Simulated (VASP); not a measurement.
# Shielding tensors and field gradients of CdF2

Wanted: the shieldings and field gradients at the nuclei of CdF2. The cell has space group Pnma, a computed entry that need not be the common form of this compound. The start is a computed cell from the Materials Project.

Calculated with VASP 6.6.1; LDA; plane waves and PAW (Cd, F), in the first sound run; inputs show where later runs differ.

## 1. Set-up

Symmetry: Pnma, No. 62, orthorhombic system. Conventional cell: a = 5.845 Å, b = 3.560 Å, c = 6.950 Å, α = 90.00°, β = 90.00°, γ = 90.00°. Cd has 7 F at 2.26 to 2.38 Å nearest. F has 3 Cd at 2.33 to 2.38 Å nearest. Nearest to F lie 4 Cd at 2.26 to 2.32 Å. Farther neighbours and most contacts between anions are not listed.

As a file:

```xyz
12
Lattice="5.8446 0.0000 0.0000 0.0000 3.5602 0.0000 0.0000 0.0000 6.9500" Properties=species:S:1:pos:R:3 pbc="T T T"
Cd    4.4029    2.6702    4.2334
Cd    1.4806    2.6702    6.1916
Cd    1.4417    0.8901    2.7166
Cd    4.3640    0.8901    0.7584
F     5.7527    2.6702    2.3382
F     2.8304    2.6702    1.1368
F     0.0918    0.8901    4.6118
F     3.0141    0.8901    5.8132
F     5.0167    2.6702    6.4077
F     2.0944    2.6702    4.0173
F     0.8279    0.8901    0.5423
F     3.7502    0.8901    2.9327
```

## 2. Ground state

A ground-state run shows first whether the cell has a gap, which the response steps need; its size sets how fine their mesh has to be.

INCAR

```
SYSTEM = CdF2
PREC = Accurate
ENCUT = 520
EDIFF = 1E-07
NELM = 100
ISMEAR = 0
SIGMA = 0.01
LREAL = .FALSE.
ALGO = Normal
GGA = CA
NBANDS = 64
LORBIT = 11
LWAVE = .FALSE.
LCHARG = .FALSE.
KPAR = 4
NCORE = 2
```

POSCAR

```
CdF2
1.0
    5.8445734900      0.0000000000      0.0000000000
    0.0000000000      3.5602146600      0.0000000000
    0.0000000000      0.0000000000      6.9500135200
Cd F
4 8
Direct
    0.7533282400      0.7500000000      0.6091244100
    0.2533282400      0.7500000000      0.8908755900
    0.2466717600      0.2500000000      0.3908755900
    0.7466717600      0.2500000000      0.1091244100
    0.9842860800      0.7500000000      0.3364352400
    0.4842860800      0.7500000000      0.1635647600
    0.0157139200      0.2500000000      0.6635647600
    0.5157139200      0.2500000000      0.8364352400
    0.8583473200      0.7500000000      0.9219755500
    0.3583473200      0.7500000000      0.5780244500
    0.1416526800      0.2500000000      0.0780244500
    0.6416526800      0.2500000000      0.4219755500
```

KPOINTS

```
Automatic mesh
0
Gamma
3 5 3
0 0 0
```

PAW data sets: Cd and F (PBE family, release 64).

Started as:

```bash
mpirun -np 8 vasp_std
```

What it wrote:

```text
[banner, memory and clock lines left out]
running    8 mpi-ranks, on    1 nodes
 distrk:  each k-point on    2 cores,    4 groups
 distr:  one band on    2 cores,    1 groups

 POSCAR found type information on POSCAR CdF
 POSCAR found :  2 types and      12 ions
|                                                                             |
|               ----> ADVICE to this user running VASP <----                  |
|                                                                             |
|     You enforced a specific xc type in the INCAR file but a different       |
|     [... a line on the potential file left out ...]
|     I HOPE YOU KNOW WHAT YOU ARE DOING!                                     |
|                                                                             |

 LDA part: xc-table for (Slater(with rela. corr.)+CA(PZ))
 , standard interpolation
 POSCAR, INCAR and KPOINTS ok, starting setup
 FFT: planning ... GRIDC
 FFT: planning ... GRID_SOFT
 FFT: planning ... GRID
 WAVECAR not read
 entering main loop
       N       E                     dE             d eps       ncg     rms          rms(c)
DAV:   1     0.100410965321E+04    0.10041E+04   -0.59313E+04  1536   0.169E+03
DAV:   2     0.152182463097E+02   -0.98889E+03   -0.95192E+03  1672   0.459E+02
DAV:   3    -0.558734585051E+02   -0.71092E+02   -0.70632E+02  1744   0.134E+02
DAV:   4    -0.565970307908E+02   -0.72357E+00   -0.72301E+00  1688   0.148E+01
DAV:   5    -0.566004699626E+02   -0.34392E-02   -0.34389E-02  1656   0.966E-01    0.173E+01
DAV:   6    -0.509236827670E+02    0.56768E+01   -0.16303E+01  2272   0.483E+01    0.134E+01
DAV:   7    -0.510320825786E+02   -0.10840E+00   -0.34212E+00  1584   0.102E+01    0.898E+00
DAV:   8    -0.509679456358E+02    0.64137E-01   -0.14153E+00  1664   0.626E+00    0.242E+00
DAV:   9    -0.508483575793E+02    0.11959E+00   -0.34193E-01  2360   0.467E+00    0.398E-01
DAV:  10    -0.508503408865E+02   -0.19833E-02   -0.36940E-02  1560   0.100E+00    0.255E-01
DAV:  11    -0.508503463723E+02   -0.54858E-05   -0.84251E-04  1760   0.172E-01    0.890E-02
DAV:  12    -0.508503521553E+02   -0.57830E-05   -0.17021E-04  1656   0.955E-02    0.194E-02
DAV:  13    -0.508503521636E+02   -0.83528E-08   -0.93579E-06  1752   0.248E-02    0.397E-03
DAV:  14    -0.508503521568E+02    0.68630E-08   -0.15384E-06  1648   0.828E-03    0.194E-03
DAV:  15    -0.508503521070E+02    0.49753E-07   -0.26485E-07  1248   0.476E-03
   1 F= -.50850352E+02 E0= -.50850352E+02  d E =-.234452E-19
```

The job ended after 12 s (8 MPI ranks of Intel Xeon 6975P-C (Granite Rapids), shared host; peak memory 1.4 GiB).

The logs omit lines about the potential files and the build; timing stands in the text.

OUTCAR, selected parts (step 2):

```text
ion  position               nearest neighbor table
   1  0.753  0.750  0.609-   9 2.26  12 2.30  12 2.30  10 2.32   5 2.33   7 2.38   7 2.38   8 2.76
                             8 2.76   2 3.52   2 3.52   3 3.71   3 3.71   3 3.77   3 3.77
   2  0.253  0.750  0.891-  10 2.26  11 2.30  11 2.30   9 2.32   6 2.33   8 2.38   8 2.38   7 2.76
                             7 2.76   1 3.52   1 3.52   4 3.71   4 3.71   4 3.77   4 3.77
   3  0.247  0.250  0.391-  11 2.26  10 2.30  10 2.30  12 2.32   7 2.33   5 2.38   5 2.38   6 2.76
                             6 2.76   4 3.52   4 3.52   1 3.71   1 3.71   1 3.77   1 3.77
   4  0.747  0.250  0.109-  12 2.26   9 2.30   9 2.30  11 2.32   8 2.33   6 2.38   6 2.38   5 2.76
                             5 2.76   3 3.52   3 3.52   2 3.71   2 3.71   2 3.77   2 3.77
   5  0.984  0.750  0.336-   1 2.33   3 2.38   3 2.38   4 2.76   4 2.76
   6  0.484  0.750  0.164-   2 2.33   4 2.38   4 2.38   3 2.76   3 2.76
   7  0.016  0.250  0.664-   3 2.33   1 2.38   1 2.38   2 2.76   2 2.76
   8  0.516  0.250  0.836-   4 2.33   2 2.38   2 2.38   1 2.76   1 2.76
   9  0.858  0.750  0.922-   1 2.26   4 2.30   4 2.30   2 2.32
  10  0.358  0.750  0.578-   2 2.26   3 2.30   3 2.30   1 2.32
  11  0.142  0.250  0.078-   3 2.26   2 2.30   2 2.30   4 2.32
  12  0.642  0.250  0.422-   4 2.26   1 2.30   1 2.30   3 2.32

  LATTYP: Found a simple orthorhombic cell.
 ALAT       =     3.5602146600
 B/A-ratio  =     1.6416351395
 C/A-ratio  =     1.9521332795

 Subroutine GETGRP returns: Found  8 space group operations
 (whereof  2 operations were pure point group operations)

The static configuration has the point symmetry S_2 .
 The point group associated with its full space group is D_2h.

 Found     12 irreducible k-points:

   k-points           NKPTS =     12   k-points in BZ     NKDIM =     12   number of bands    NBANDS=     64

   dimension x,y,z NGX =    48 NGY =   28 NGZ =   54
   dimension x,y,z NGXF=    96 NGYF=   56 NGZF=  108

   ENCUT  =  520.0 eV  38.22 Ry    6.18 a.u.  10.87  6.62 12.92*2*pi/ulx,y,z

   NELECT =     104.0000    total number of electrons

 k-points in reciprocal lattice and weights: Automatic mesh
   0.00000000  0.00000000  0.00000000       0.022
   0.33333333  0.00000000  0.00000000       0.044
   0.00000000  0.20000000  0.00000000       0.044
   0.33333333  0.20000000  0.00000000       0.089
   0.00000000  0.40000000  0.00000000       0.044
   0.33333333  0.40000000  0.00000000       0.089
   0.00000000  0.00000000  0.33333333       0.044
   0.33333333  0.00000000  0.33333333       0.089
   0.00000000  0.20000000  0.33333333       0.089
   0.33333333  0.20000000  0.33333333       0.178
   0.00000000  0.40000000  0.33333333       0.089
   0.33333333  0.40000000  0.33333333       0.178

 average (electrostatic) potential at core
       1 -38.7072       2 -38.7072       3 -38.7072       4 -38.7072       5 -77.0394
       6 -77.0394       7 -77.0394       8 -77.0394       9 -77.5875      10 -77.5875
      11 -77.5875      12 -77.5875

 E-fermi :  -1.3305

 k-point     1 :       0.0000    0.0000    0.0000
  band No.  band energies     occupation
    ...
     48      -1.7296      2.00000
     49      -1.7128      2.00000
     50      -1.6813      2.00000
     51      -1.5998      2.00000
     52      -1.4306      2.00000
     53       1.2854      0.00000
     54       5.0626      0.00000
     55       5.6288      0.00000
     56       5.8991      0.00000
     57       7.6719      0.00000
    ...

 k-point     2 :       0.3333    0.0000    0.0000
  band No.  band energies     occupation
    ...
     48      -1.6841      2.00000
     49      -1.6660      2.00000
     50      -1.6610      2.00000
     51      -1.5863      2.00000
     52      -1.5387      2.00000
     53       2.4493      0.00000
     54       4.4859      0.00000
     55       5.3538      0.00000
     56       5.7114      0.00000
     57       8.0255      0.00000
    ...

 k-point     3 :       0.0000    0.2000    0.0000
  band No.  band energies     occupation
    ...
     48      -1.6990      2.00000
     49      -1.6115      2.00000
     50      -1.5592      2.00000
     51      -1.5111      2.00000
     52      -1.4728      2.00000
     53       2.4340      0.00000
     54       5.4602      0.00000
     55       5.7745      0.00000
     56       5.9374      0.00000
     57       8.2693      0.00000
    ...

  Total       -5.3982054     -5.3224945     -5.4706878      0.0000000      0.0000000      0.0000000
  in kB      -59.8060786    -58.9672869    -60.6091032      0.0000000      0.0000000      0.0000000
  external PRESSURE =     -59.7941562 kB  Pullay stress =       0.0000000 kB

  energy-cutoff  :      520.00
  volume of cell :      144.62
      direct lattice vectors                 reciprocal lattice vectors
     5.844573490  0.000000000  0.000000000     0.171098884  0.000000000  0.000000000
     0.000000000  3.560214660  0.000000000     0.000000000  0.280881940  0.000000000
     0.000000000  0.000000000  6.950013520     0.000000000  0.000000000  0.143884612

 POSITION                                       TOTAL-FORCE (eV/Angst)
 -----------------------------------------------------------------------------------
      4.40288      2.67016      4.23342         0.072330     -0.000000     -0.058970
      1.48060      2.67016      6.19160         0.072330      0.000000      0.058970
      1.44169      0.89005      2.71659        -0.072330     -0.000000      0.058970
      4.36398      0.89005      0.75842        -0.072330      0.000000     -0.058970
      5.75273      2.67016      2.33823         0.031909     -0.000000      0.115526
      2.83045      2.67016      1.13678         0.031909     -0.000000     -0.115526
      0.09184      0.89005      4.61178        -0.031909     -0.000000     -0.115526
      3.01413      0.89005      5.81324        -0.031909     -0.000000      0.115526
      5.01667      2.67016      6.40774         0.034542     -0.000000     -0.019958
      2.09439      2.67016      4.01728         0.034542     -0.000000      0.019958
      0.82790      0.89005      0.54227        -0.034542      0.000000      0.019958
      3.75019      0.89005      2.93274        -0.034542      0.000000     -0.019958
 -----------------------------------------------------------------------------------
    total drift:                                0.000000     -0.000000      0.000000

  FREE ENERGIE OF THE ION-ELECTRON SYSTEM (eV)
  ---------------------------------------------------
  free  energy   TOTEN  =       -50.8503521070 eV

  energy  without entropy=      -50.8503521070  energy(sigma->0) =      -50.85035211

 total charge
# of ion       s       p       d       tot
------------------------------------------
    1        0.242   0.203   9.675  10.119
    2        0.242   0.203   9.675  10.119
    3        0.242   0.203   9.675  10.119
    4        0.242   0.203   9.675  10.119
    5        1.730   4.295   0.000   6.025
    6        1.730   4.295   0.000   6.025
    7        1.730   4.295   0.000   6.025
    8        1.730   4.295   0.000   6.025
    9        1.731   4.313   0.000   6.045
   10        1.731   4.313   0.000   6.045
   11        1.731   4.313   0.000   6.045
   12        1.731   4.313   0.000   6.045
--------------------------------------------------
tot         14.813  35.244  38.699  88.755

[... 3 further parts left out ...]
```

The gap is read on the k-mesh alone, so it is an upper bound where the band edges lie off the mesh. The PAW data sets were made with PBE, though LDA sets exist; this is a small mismatch.

A gap read on the k-mesh alone can miss the band edges.

This step gave:

```yaml
free_energy_toten: -50.8504 eV
fermi_energy: -1.331 eV
pressure: -5.979 GPa
gap_on_the_k_mesh: 2.677 eV
least_direct_gap_on_the_k_mesh: 2.716 eV
```

The cell has a gap of 2.68 eV on this mesh and a pressure of -6.0 GPa, which holds the misfit of the given cell and coordinates with this functional, and any error of cutoff, mesh and data sets. Spin-orbit coupling is left out, which can shift or reorder these edges. Forces of up to 0.12 eV/Å remain in these settings, with PBE data sets under LDA.

(Continued in part 2 of 3.)

[Lines on the potential files, build, host, timing and source positions are cut from VASP's logs without a mark.]

[Logs are printed without paths, hosts, clocks, repeated set-up lines and the standing remarks that a program may print on its own settings, such as how far it seeks lower states.]

[Hosts, paths, dates, database ids (printed as entryN), source tags and the programs' standing remarks are cut or masked in the printed files.]
